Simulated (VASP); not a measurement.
# HfV2 (Fd-3m) in VASP: single point with r2SCAN

Aim: the single point of HfV2 with r2SCAN.

All numbers are computed with VASP 6.6.1; they aren't measurements. Logs are shortened: lines on timing, memory, paths and dates and some standing lists are left out, and cuts for length are marked.

## (1) The cell of the first run

It takes space group Fd-3m (No. 227, cubic). The conventional cell has a = 7.383 Å, b = 7.383 Å, c = 7.383 Å, α = 90.00°, β = 90.00°, γ = 90.00°. V (site symmetry -3m) has 6 V at 2.61 Å and 6 Hf at 3.06 Å within 3.4 Å. Hf (site symmetry -43m) has 12 V at 3.06 Å and 4 Hf at 3.20 Å within 4.0 Å.

## (2) Single point, r2SCAN

POSCAR reads:

```
HfV2
1.0
    0.0000000000      3.6914940000      3.6914940000
    3.6914940000      0.0000000000      3.6914940000
    3.6914940000      3.6914940000      0.0000000000
V Hf
4 2
Direct
    0.6250000000      0.6250000000      0.6250000000
    0.1250000000      0.6250000000      0.6250000000
    0.6250000000      0.6250000000      0.1250000000
    0.6250000000      0.1250000000      0.6250000000
    0.0000000000      0.0000000000      0.0000000000
    0.2500000000      0.2500000000      0.2500000000
```

INCAR.step1 reads:

```
PREC = Accurate
ENCUT = 520
ISMEAR = -1
SIGMA = 0.1
LREAL = False
LASPH = True
NELM = 100
NBANDS = 45
GGA = PE
ALGO = Normal
EDIFF = 1E-4
LWAVE = True
LCHARG = False
```

INCAR.step2 reads:

```
PREC = Accurate
ENCUT = 520
EDIFF = 1E-7
ISMEAR = -1
SIGMA = 0.1
LREAL = False
LASPH = True
NELM = 100
ALGO = Normal
ISIF = 2
LWAVE = False
LCHARG = False
METAGGA = R2SCAN
LMIXTAU = True
NBANDS = 45
ISTART = 1
```

KPOINTS reads:

```
Automatic mesh
0
Gamma
  8 8 8
```

Potentials or basis: VASP PAW PBE potentials, release 64 (V_sv, Hf_pv).

Launch:

```sh
$ cat potpaw_PBE.64/V_sv/POTCAR potpaw_PBE.64/Hf_pv/POTCAR > POTCAR
$ cp INCAR.step1 INCAR
$ mpirun -np 1 vasp_std > vasp.out
$ cp INCAR.step2 INCAR
$ mpirun -np 1 vasp_std > vasp.out
```

OUTCAR:

```text
PREC = Accurate
   ENCUT = 520
   EDIFF = 1E-7
   ISMEAR = -1
   LREAL = False
   LASPH = True
   NELM = 100
   ISIF = 2
   METAGGA = R2SCAN
   ISTART = 1

 ion  position               nearest neighbor table
   1  0.625  0.625  0.625-   2 2.61   3 2.61   4 2.61   3 2.61   4 2.61   2 2.61   6 3.06   5 3.06
                             6 3.06   5 3.06   6 3.06   5 3.06
   2  0.125  0.625  0.625-   1 2.61   3 2.61   4 2.61   1 2.61   3 2.61   4 2.61   5 3.06   6 3.06
                             5 3.06   5 3.06   6 3.06   6 3.06
   3  0.625  0.625  0.125-   1 2.61   1 2.61   2 2.61   4 2.61   4 2.61   2 2.61   6 3.06   5 3.06
                             6 3.06   5 3.06   6 3.06   5 3.06
   4  0.625  0.125  0.625-   1 2.61   3 2.61   1 2.61   2 2.61   3 2.61   2 2.61   5 3.06   6 3.06
                             5 3.06   6 3.06   6 3.06   5 3.06
   5  0.000  0.000  0.000-   3 3.06   3 3.06   4 3.06   1 3.06   2 3.06   3 3.06   1 3.06   2 3.06
                             4 3.06   2 3.06   1 3.06   4 3.06   6 3.20   6 3.20   6 3.20   6 3.20
   6  0.250  0.250  0.250-   3 3.06   2 3.06   4 3.06   1 3.06   2 3.06   4 3.06   1 3.06   2 3.06
                             3 3.06   1 3.06   3 3.06   4 3.06   5 3.20   5 3.20   5 3.20   5 3.20

  LATTYP: Found a face centered cubic cell.
 ALAT       =     7.3829880000

  Lattice vectors:

 A1 = (   0.0000000000,   3.6914940000,   3.6914940000)
 A2 = (   3.6914940000,   0.0000000000,   3.6914940000)
 A3 = (   3.6914940000,   3.6914940000,   0.0000000000)

Analysis of symmetry for initial positions (statically):
=====================================================================
 Subroutine PRICEL returns:
 Original cell was already a primitive cell.

 Routine SETGRP: Setting up the symmetry group for a
 face centered cubic supercell.

 Subroutine GETGRP returns: Found 48 space group operations
 (whereof 24 operations were pure point group operations)
 out of a pool of 48 trial point group operations.

The static configuration has the point symmetry T_d .
 The point group associated with its full space group is O_h .

Analysis of symmetry for dynamics (positions and initial velocities):
=====================================================================
 Subroutine PRICEL returns:
 Original cell was already a primitive cell.

 Routine SETGRP: Setting up the symmetry group for a
 face centered cubic supercell.

 Subroutine GETGRP returns: Found 48 space group operations
 (whereof 24 operations were pure point group operations)
[... 108 lines left out ...]
   LASPH  =      T    aspherical Exc in radial PAW
   ENCUT  =  520.0 eV  38.22 Ry    6.18 a.u.   9.71  9.71  9.71*2*pi/ulx,y,z
   NELM   =    100;   NELMIN=  2; NELMDL=  0     # of ELM steps
   EDIFF  = 0.1E-06   stopping-criterion for ELM
   LREAL  =      F    real-space projection
   EDIFFG = 0.1E-05   stopping-criterion for IOM
   NSW    =      0    number of steps for IOM
   IBRION =     -1    ionic relax: 0-MD 1-quasi-New 2-CG
   NFREE  =      0    steps in history (QN), initial steepest desc. (CG)
   ISIF   =      2    stress and relaxation
   ISYM   =      2    0-nonsym 1-usesym 2-fastsym
   POTIM  = 0.5000    time-step for ionic-motion
   TEBEG  =    0.0;   TEEND  =   0.0 temperature during run
   PSTRESS=    0.0 pullay stress
   NELECT =      72.0000    total number of electrons
   NUPDOWN=      -1.0000    fix difference up-down
   EMIN   =  10.00;   EMAX   =-10.00  energy-range for DOS
   EFERMI =   0.00;   METHOD = LEGACY
   ISMEAR =    -1;   SIGMA  =   0.10  broadening in eV -4-tet -1-fermi 0-gaus
   EFERMI_NEDOS =   21; number of points for ismear=-14 and -15
   IALGO  =     38    algorithm
   IMIX   =      4    mixing-type and parameters
     AMIX     =   0.40;   BMIX     =  1.00
     AMIX_MAG =   1.60;   BMIX_MAG =  1.00
  volume/ion in A,a.u.               =      16.77       113.16
  Fermi-wavevector in a.u.,A,eV,Ry     =   1.464334  2.767190 29.174622  2.144274
  Thomas-Fermi vector in A             =   2.580322
   LORBIT       =      0    0 simple, 1 ext, 2 COOP (PROOUT), +10 PAW based schemes
   METAGGA = R2SCAN    functional components
   LHFCALC =     F    Hartree Fock is set to
   AEXX    =    0.0000 exact exchange contribution
   IVDW    =     0    specifies the selected vdW correction
   LEPSILON=     F    determine dielectric tensor
   LRPA    =     F    only Hartree local field effects (RPA)
 non-spin polarized calculation
  energy-cutoff  :      520.00
  volume of cell :      100.61
 maximum number of plane-waves:      2733
   NGX = 19   NGY = 19   NGZ = 19

 number of electron      71.9999970 magnetization

 Free energy of the ion-electron system (eV)
  ---------------------------------------------------
  ext. energy  EPLUGINS =         0.00000000
  ---------------------------------------------------
  free energy    TOTEN  =      -146.65429125 eV

  energy without entropy =     -146.18401899  energy(sigma->0) =     -146.41915512

 E-fermi :   6.8607     XC(G=0): -13.1033

 val. band max:        6.8599154776   @ k =   0.1250   0.1250   0.0000
 cond. band min:       6.8708408932   @ k =  -0.3750   0.1250   0.0000
 fundamental gap:      0.0109254156
 Fermi energy:         6.8606825540

 k-point     1 :       0.0000    0.0000    0.0000
  band No.  band energies     occupation
      1     -59.2392      2.00000
      2     -59.0731      2.00000
      3     -59.0731      2.00000
      4     -59.0731      2.00000
      5     -32.4973      2.00000
      6     -32.1027      2.00000
[... 1141 lines left out ...]
     44       9.5349      0.00000
     45       9.6849      0.00000

 [... further k-points ...]
[... 5 lines left out ...]
  --------------------------------------------------------------------------------------
  -------------------------------------------------------------------------------------
  Total       -2.8058934     -2.8058934     -2.8058934      0.0000000     -0.0000000     -0.0000000
  in kB      -44.6833019    -44.6833019    -44.6833019      0.0000000     -0.0000000     -0.0000000
  external PRESSURE =     -44.6833019 kB  Pullay stress =       0.0000000 kB

 VOLUME and BASIS-vectors are now :
 -----------------------------------------------------------------------------
  energy-cutoff  :      520.00
  volume of cell :      100.61
      direct lattice vectors                 reciprocal lattice vectors
     0.000000000  3.691494000  3.691494000    -0.135446516  0.135446516  0.135446516
     3.691494000  0.000000000  3.691494000     0.135446516 -0.135446516  0.135446516
     3.691494000  3.691494000  0.000000000     0.135446516  0.135446516 -0.135446516

 POSITION                                       TOTAL-FORCE (eV/Angst)
 -----------------------------------------------------------------------------------
      4.61437      4.61437      4.61437         0.000000     -0.000000      0.000000
      4.61437      2.76862      2.76862         0.000000     -0.000000      0.000000
      2.76862      2.76862      4.61437         0.000000     -0.000000      0.000000
      2.76862      4.61437      2.76862         0.000000     -0.000000      0.000000
      0.00000      0.00000      0.00000        -0.000000     -0.000000     -0.000000
      1.84575      1.84575      1.84575         0.000000      0.000000      0.000000
 -----------------------------------------------------------------------------------
    total drift:                                0.000000      0.000000      0.000000

  FREE ENERGIE OF THE ION-ELECTRON SYSTEM (eV)
  ---------------------------------------------------
  free  energy   TOTEN  =      -146.6542912466 eV

  energy  without entropy=     -146.1840189883  energy(sigma->0) =     -146.41915512
```

OUTCAR.step1:

```text
PREC = Accurate
   ENCUT = 520
   ISMEAR = -1
   LREAL = False
   LASPH = True
   NELM = 100
[... 1394 lines left out ...]
      2.76862      4.61437      2.76862         0.000000     -0.000000      0.000000
      0.00000      0.00000      0.00000         0.000000      0.000000      0.000000
      1.84575      1.84575      1.84575        -0.000000     -0.000000     -0.000000
 -----------------------------------------------------------------------------------
    total drift:                                0.000000      0.000000      0.000000

  FREE ENERGIE OF THE ION-ELECTRON SYSTEM (eV)
  ---------------------------------------------------
  free  energy   TOTEN  =       -55.8330476991 eV

  energy  without entropy=      -55.3769439851  energy(sigma->0) =      -55.60499584
```

It took 8.2 min on 1 thread of Intel Xeon Platinum 8488C (Sapphire Rapids), shared host; peak memory 0.32 GiB.

Results:

* Free energy: -146.6543 eV
* Pressure: -4.5 GPa
* Band gap on the k mesh: zero (band 36 reaches 7.19 eV, above the bottom of band 37 at 6.68 eV)

Caveat: the PAW data sets were made with another functional, which shifts forces and pressure a little; spin-orbit coupling is left out, which moves the levels of the heavy elements.
